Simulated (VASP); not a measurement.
# CdCu2GeSe4 (I-42m) in VASP: single point with r2SCAN

Aim: the single point of CdCu2GeSe4 with r2SCAN.

Everything below comes from runs of VASP 6.6.1. Logs are shortened: lines on timing, memory, paths and dates and some standing lists are left out, and cuts for length are marked.

**1. The cell of the first run**

It takes space group I-42m (No. 121, tetragonal). The conventional cell has a = 5.733 Å, b = 5.733 Å, c = 11.024 Å, α = 90.00°, β = 90.00°, γ = 90.00°. Ge (site symmetry -42m) has 4 Se at 2.37 Å within 3.1 Å. Within 3.2 Å of Cu (site symmetry -4) lie 4 Se at 2.40 Å. Within 3.1 Å of Se (site symmetry m) lie 1 Ge at 2.37 Å and 2 Cu at 2.40 Å and 1 Cd at 2.64 Å. Within 3.5 Å of Cd (site symmetry -42m) lie 4 Se at 2.64 Å.

**2. Single point, r2SCAN**

Input file POSCAR:

```
CdCu2GeSe4
1.0
    0.0000000000      5.7327050000      0.0000000000
    5.7327050000      0.0000000000      0.0000000000
    2.8663520000      2.8663520000     -5.5117520000
Ge Cu Se Cd
1 2 4 1
Direct
    0.5000000000      0.5000000000      0.0000000000
    0.2500000000      0.7500000000      0.5000000000
    0.7500000000      0.2500000000      0.5000000000
    0.4042000000      0.4042000000      0.7326000000
    0.5958000000      0.1368000000      0.2674000000
    0.8632000000      0.8632000000      0.7326000000
    0.1368000000      0.5958000000      0.2674000000
    0.0000000000      0.0000000000      0.0000000000
```

Input file INCAR.step1:

```
SYSTEM = CdCu2GeSe4
ALGO     = Normal         ! electronic algorithm
EDIFF    = 1E-4           ! SCF threshold, eV
ENCUT    = 520            ! plane-wave cutoff, eV
GGA      = PE             ! functional
ISMEAR   = 1              ! smearing method
LASPH    = .True.         ! aspherical terms in the spheres
LCHARG   = .False.        ! write CHGCAR
LREAL    = .False.        ! projectors in reciprocal space
LWAVE    = .True.         ! write WAVECAR
NBANDS   = 46             ! bands
NELM     = 60             ! most SCF steps
PREC     = Accurate       ! precision mode
SIGMA    = 0.0112         ! smearing width, eV
```

Input file INCAR.step2:

```
SYSTEM = CdCu2GeSe4
ALGO     = Normal         ! electronic algorithm
EDIFF    = 1E-7           ! SCF threshold, eV
ENCUT    = 520            ! plane-wave cutoff, eV
ISIF     = 2              ! what is computed and relaxed
ISMEAR   = 1              ! smearing method
ISTART   = 1            
LASPH    = .True.         ! aspherical terms in the spheres
LCHARG   = .True.         ! write CHGCAR
LELF     = .True.         ! ELF
LMIXTAU  = .True.       
LREAL    = .False.        ! projectors in reciprocal space
LVHAR    = .True.       
LWAVE    = .False.        ! write WAVECAR
METAGGA  = R2SCAN         ! meta-GGA
NBANDS   = 46             ! bands
NELM     = 60             ! most SCF steps
PREC     = Accurate       ! precision mode
SIGMA    = 0.0112         ! smearing width, eV
```

Input file KPOINTS:

```
k-points
0
Gamma
  5 5 5
  0 0 0
```

Potentials or basis: VASP PAW PBE potentials, release 64 (Ge_d, Cu, Se, Cd).

Command:

```console
$ cat potpaw_PBE.64/Ge_d/POTCAR potpaw_PBE.64/Cu/POTCAR potpaw_PBE.64/Se/POTCAR potpaw_PBE.64/Cd/POTCAR > POTCAR
$ cp INCAR.step1 INCAR
$ mpirun -np 1 vasp_std > vasp.out
$ cp INCAR.step2 INCAR
$ mpirun -np 1 vasp_std > vasp.out
```

OUTCAR:

```text
SYSTEM = CdCu2GeSe4
   EDIFF = 1E-7
   ENCUT = 520
   ISIF = 2
   ISMEAR = 1
   ISTART = 1
   LASPH = .True.
   LREAL = .False.
   METAGGA = R2SCAN
   NELM = 60
   PREC = Accurate

 ion  position               nearest neighbor table
   1  0.500  0.500  0.000-   4 2.37   5 2.37   7 2.37   6 2.37
   2  0.250  0.750  0.500-   7 2.40   4 2.40   6 2.40   5 2.40
   3  0.750  0.250  0.500-   5 2.40   4 2.40   6 2.40   7 2.40
   4  0.404  0.404  0.733-   1 2.37   2 2.40   3 2.40   8 2.64
   5  0.596  0.137  0.267-   1 2.37   3 2.40   2 2.40   8 2.64
   6  0.863  0.863  0.733-   1 2.37   2 2.40   3 2.40   8 2.64
   7  0.137  0.596  0.267-   1 2.37   2 2.40   3 2.40   8 2.64
   8  0.000  0.000  0.000-   6 2.64   5 2.64   7 2.64   4 2.64

  LATTYP: Found a body centered tetragonal cell.
 ALAT       =     5.7327050000
 C/A-ratio  =     1.9229149241

  Lattice vectors:

 A1 = (  -2.8663520000,   2.8663530000,   5.5117520000)
 A2 = (   2.8663530000,  -2.8663520000,   5.5117520000)
 A3 = (   2.8663520000,   2.8663520000,  -5.5117520000)

Analysis of symmetry for initial positions (statically):
=====================================================================
 Subroutine PRICEL returns:
 Original cell was already a primitive cell.

 Routine SETGRP: Setting up the symmetry group for a
 body centered tetragonal supercell.

 Subroutine GETGRP returns: Found  8 space group operations
 (whereof  8 operations were pure point group operations)
 out of a pool of 16 trial point group operations.

The static configuration has the point symmetry D_2d.

Analysis of symmetry for dynamics (positions and initial velocities):
=====================================================================
 Subroutine PRICEL returns:
 Original cell was already a primitive cell.

 Routine SETGRP: Setting up the symmetry group for a
 body centered tetragonal supercell.

 Subroutine GETGRP returns: Found  8 space group operations
 (whereof  8 operations were pure point group operations)
 out of a pool of 16 trial point group operations.

The dynamic configuration has the point symmetry D_2d.

 Subroutine INISYM returns: Found  8 space group operations
 (whereof  8 operations are pure point group operations),
 and found     1 'primitive' translations

----------------------------------------------------------------------------------------

                                     Primitive cell

  volume of cell :     181.1377

  direct lattice vectors                    reciprocal lattice vectors
     0.000000000  5.732705000  0.000000000     0.000000000  0.174437722  0.090715241
     5.732705000  0.000000000  0.000000000     0.174437722  0.000000000  0.090715241
     2.866352000  2.866352000 -5.511752000     0.000000000  0.000000000 -0.181430514

  length of vectors
     5.732705000  5.732705000  6.841882613     0.196615803  0.196615803  0.181430514

  position of ions in fractional coordinates (direct lattice)
     0.500000000  0.500000000  0.000000000
     0.250000000  0.750000000  0.500000000
     0.750000000  0.250000000  0.500000000
     0.404200000  0.404200000  0.732600000
     0.595800000  0.136800000  0.267400000
     0.863200000  0.863200000  0.732600000
     0.136800000  0.595800000  0.267400000
     0.000000000  0.000000000  0.000000000

  ion indices of the primitive-cell ions
   primitive index   ion index
                 1           1
                 2           2
                 3           3
                 4           4
                 5           5
                 6           6
                 7           7
                 8           8

----------------------------------------------------------------------------------------

 KPOINTS: k-points

Automatic generation of k-mesh.
 Grid dimensions read from file:
 generate k-points for:    5    5    5

 Generating k-lattice:

  Cartesian coordinates                     Fractional coordinates (reciprocal lattice)
     0.000000000  0.034887544  0.018143048     0.200000000  0.000000000 -0.000000000
     0.034887544  0.000000000  0.018143048     0.000000000  0.200000000 -0.000000000
     0.000000000  0.000000000 -0.036286103     0.000000000  0.000000000  0.200000000

  Length of vectors
     0.039323161  0.039323161  0.036286103

  Shift w.r.t. Gamma in fractional coordinates (k-lattice)
     0.000000000  0.000000000  0.000000000

 Subroutine IBZKPT returns following result:
 ===========================================

 Found     18 irreducible k-points:

 Following reciprocal coordinates:
            Coordinates               Weight
  0.000000  0.000000  0.000000      1.000000
  0.200000  0.000000 -0.000000      8.000000
  0.400000  0.000000  0.000000      8.000000
  0.200000  0.200000 -0.000000      8.000000
  0.400000  0.200000  0.000000     16.000000
 -0.400000  0.200000 -0.000000     16.000000
[... 10 lines left out ...]
  0.000000  0.000000  0.400000      2.000000
 -0.200000  0.000000  0.400000      4.000000
   k-points           NKPTS =     18   k-points in BZ     NKDIM =     18   number of bands    NBANDS=     46
   number of dos      NEDOS =    301   number of ions     NIONS =      8
   total plane-waves  NPLWV = 124416
   dimension x,y,z NGX =    48 NGY =   48 NGZ =   54
   dimension x,y,z NGXF=    96 NGYF=   96 NGZF=  108
   ions per type =               1   2   4   1
   NGX,Y,Z   is equivalent  to a cutoff of  13.92, 13.92, 13.12 a.u.
   NGXF,Y,Z  is equivalent  to a cutoff of  27.84, 27.84, 26.24 a.u.
 SYSTEM =  CdCu2GeSe4
   PREC   = accura    normal or accurate (medium, high low for compatibility)
   ISTART =      1    job   : 0-new  1-cont  2-samecut
   ICHARG =      0    charge: 1-file 2-atom 10-const
   ISPIN  =      1    spin polarized calculation?
   LNONCOLLINEAR =      F non collinear calculations
   LSORBIT =      F    spin-orbit coupling
   LASPH  =      T    aspherical Exc in radial PAW
   ENCUT  =  520.0 eV  38.22 Ry    6.18 a.u.  10.66 10.66 12.72*2*pi/ulx,y,z
   NELM   =     60;   NELMIN=  2; NELMDL=  0     # of ELM steps
   EDIFF  = 0.1E-06   stopping-criterion for ELM
   LREAL  =      F    real-space projection
   EDIFFG = 0.1E-05   stopping-criterion for IOM
   NSW    =      0    number of steps for IOM
   IBRION =     -1    ionic relax: 0-MD 1-quasi-New 2-CG
   NFREE  =      0    steps in history (QN), initial steepest desc. (CG)
   ISIF   =      2    stress and relaxation
   ISYM   =      2    0-nonsym 1-usesym 2-fastsym
   POTIM  = 0.5000    time-step for ionic-motion
   TEBEG  =    0.0;   TEEND  =   0.0 temperature during run
   PSTRESS=    0.0 pullay stress
   NELECT =      72.0000    total number of electrons
   NUPDOWN=      -1.0000    fix difference up-down
   EMIN   =  10.00;   EMAX   =-10.00  energy-range for DOS
   EFERMI =   0.00;   METHOD = LEGACY
   ISMEAR =     1;   SIGMA  =   0.01  broadening in eV -4-tet -1-fermi 0-gaus
   EFERMI_NEDOS =   21; number of points for ismear=-14 and -15
   IALGO  =     38    algorithm
   IMIX   =      4    mixing-type and parameters
     AMIX     =   0.40;   BMIX     =  1.00
     AMIX_MAG =   1.60;   BMIX_MAG =  1.00
  volume/ion in A,a.u.               =      22.64       152.80
  Fermi-wavevector in a.u.,A,eV,Ry     =   1.203694  2.274652 19.713194  1.448879
  Thomas-Fermi vector in A             =   2.339440
   LORBIT       =      0    0 simple, 1 ext, 2 COOP (PROOUT), +10 PAW based schemes
   METAGGA = R2SCAN    functional components
   LHFCALC =     F    Hartree Fock is set to
   AEXX    =    0.0000 exact exchange contribution
   IVDW    =     0    specifies the selected vdW correction
   LEPSILON=     F    determine dielectric tensor
   LRPA    =     F    only Hartree local field effects (RPA)
 non-spin polarized calculation
 Methfessel and Paxton  Order N= 1 SIGMA  =   0.01
  energy-cutoff  :      520.00
  volume of cell :      181.14
 maximum number of plane-waves:      4895
 NGX is ok and might be reduce to    48
   NGX = 21   NGY = 21   NGZ = 25

 number of electron      71.9999977 magnetization

 Free energy of the ion-electron system (eV)
  ---------------------------------------------------
  ext. energy  EPLUGINS =         0.00000000
  ---------------------------------------------------
  free energy    TOTEN  =      -116.19256059 eV

  energy without entropy =     -116.19256059  energy(sigma->0) =     -116.19256059

 E-fermi :   3.4789     XC(G=0): -10.1579

 val. band max:        3.4253900102   @ k =   0.0000   0.0000   0.0000
 cond. band min:       3.7036622628   @ k =   0.0000   0.0000   0.0000
 fundamental gap:      0.2782722527
 Fermi energy:         3.4789075110

 k-point     1 :       0.0000    0.0000    0.0000
  band No.  band energies     occupation
      1     -22.9075      2.00000
      2     -22.9075      2.00000
      3     -22.8967      2.00000
      4     -22.8650      2.00000
      5     -22.8610      2.00000
      6     -11.9054      2.00000
[... 38 lines left out ...]
     45       8.5951      0.00000
     46      10.4684      0.00000

 k-point     2 :       0.2000    0.0000   -0.0000
  band No.  band energies     occupation
      1     -22.9075      2.00000
      2     -22.9075      2.00000
      3     -22.8967      2.00000
      4     -22.8650      2.00000
      5     -22.8610      2.00000
      6     -11.8056      2.00000
[... 38 lines left out ...]
     45       8.9166      0.00000
     46       9.8444      0.00000

 k-point     3 :       0.4000    0.0000    0.0000
  band No.  band energies     occupation
      1     -22.9075      2.00000
      2     -22.9075      2.00000
      3     -22.8968      2.00000
      4     -22.8650      2.00000
      5     -22.8610      2.00000
      6     -11.5906      2.00000
[... 724 lines left out ...]
     45       9.4678      0.00000
     46       9.4678      0.00000

 k-point    18 :      -0.2000    0.0000    0.4000
  band No.  band energies     occupation
      1     -22.9074      2.00000
      2     -22.9074      2.00000
      3     -22.8967      2.00000
      4     -22.8650      2.00000
      5     -22.8610      2.00000
      6     -11.4751      2.00000
[... 38 lines left out ...]
     45       9.0678      0.00000
     46       9.5893      0.00000

------------------------ aborting loop because EDIFF is reached ----------------------------------------

  FORCE on cell =-STRESS in cart. coord.  units (eV):
  Direction    XX          YY          ZZ          XY          YZ          ZX
  --------------------------------------------------------------------------------------
  -------------------------------------------------------------------------------------
  Total        1.7930194      1.7930194      1.8716292      0.0000000      0.0000002      0.0000002
  in kB       15.8593982     15.8593982     16.5547087      0.0000000      0.0000015      0.0000015
  external PRESSURE =      16.0911683 kB  Pullay stress =       0.0000000 kB

 VOLUME and BASIS-vectors are now :
 -----------------------------------------------------------------------------
  energy-cutoff  :      520.00
  volume of cell :      181.14
      direct lattice vectors                 reciprocal lattice vectors
     0.000000000  5.732705000  0.000000000     0.000000000  0.174437722  0.090715241
     5.732705000  0.000000000  0.000000000     0.174437722  0.000000000  0.090715241
     2.866352000  2.866352000 -5.511752000     0.000000000  0.000000000 -0.181430514

 POSITION                                       TOTAL-FORCE (eV/Angst)
 -----------------------------------------------------------------------------------
      2.86635      2.86635      0.00000         0.000000     -0.000000      0.000000
      5.73270      2.86635     -2.75588         0.000000     -0.000000      0.000000
      2.86635      5.73270     -2.75588         0.000000     -0.000000      0.000000
      4.41705      4.41705     -4.03791        -0.082389     -0.082389      0.222750
      1.55070      4.18201     -1.47384        -0.082389      0.082389     -0.222750
      7.04836      7.04836     -4.03791         0.082389      0.082389      0.222750
      4.18201      1.55070     -1.47384         0.082389     -0.082389     -0.222750
      0.00000      0.00000      0.00000         0.000000     -0.000000      0.000000
 -----------------------------------------------------------------------------------
    total drift:                                0.000300      0.000300      0.000016

  FREE ENERGIE OF THE ION-ELECTRON SYSTEM (eV)
  ---------------------------------------------------
  free  energy   TOTEN  =      -116.1925605900 eV

  energy  without entropy=     -116.1925605900  energy(sigma->0) =     -116.19256059
```

Wall time 15 min (1 thread of AMD EPYC 7R43 (Zen 3), shared host); peak memory 0.44 GiB.

What came out:

```yaml
Free_energy: -116.1926 eV
Pressure: 1.6 GPa
Largest_force: 0.251 eV/Å
Band_gap_on_the_k_mesh: 0.28 eV
```

Forces in eV/Å, atoms in the order of the input:
```
Ge   0.000  0.000  0.000
Cu   0.000  0.000  0.000
Cu   0.000  0.000  0.000
Se  -0.082 -0.082  0.223
Se  -0.082  0.082 -0.223
Se   0.082  0.082  0.223
Se   0.082 -0.082 -0.223
Cd   0.000  0.000  0.000
```

Levels at points of the mesh, in eV from the valence-band top:
| k point | band 34 | band 35 | band 36 | band 37 | band 38 | band 39 |
| --- | --- | --- | --- | --- | --- | --- |
| (0.00, 0.00, 0.00) | -0.02 | 0.00 | 0.00 | 0.28 | 2.01 | 3.20 |

Caveat: the PAW data sets were made with another functional, which shifts forces and pressure a little.
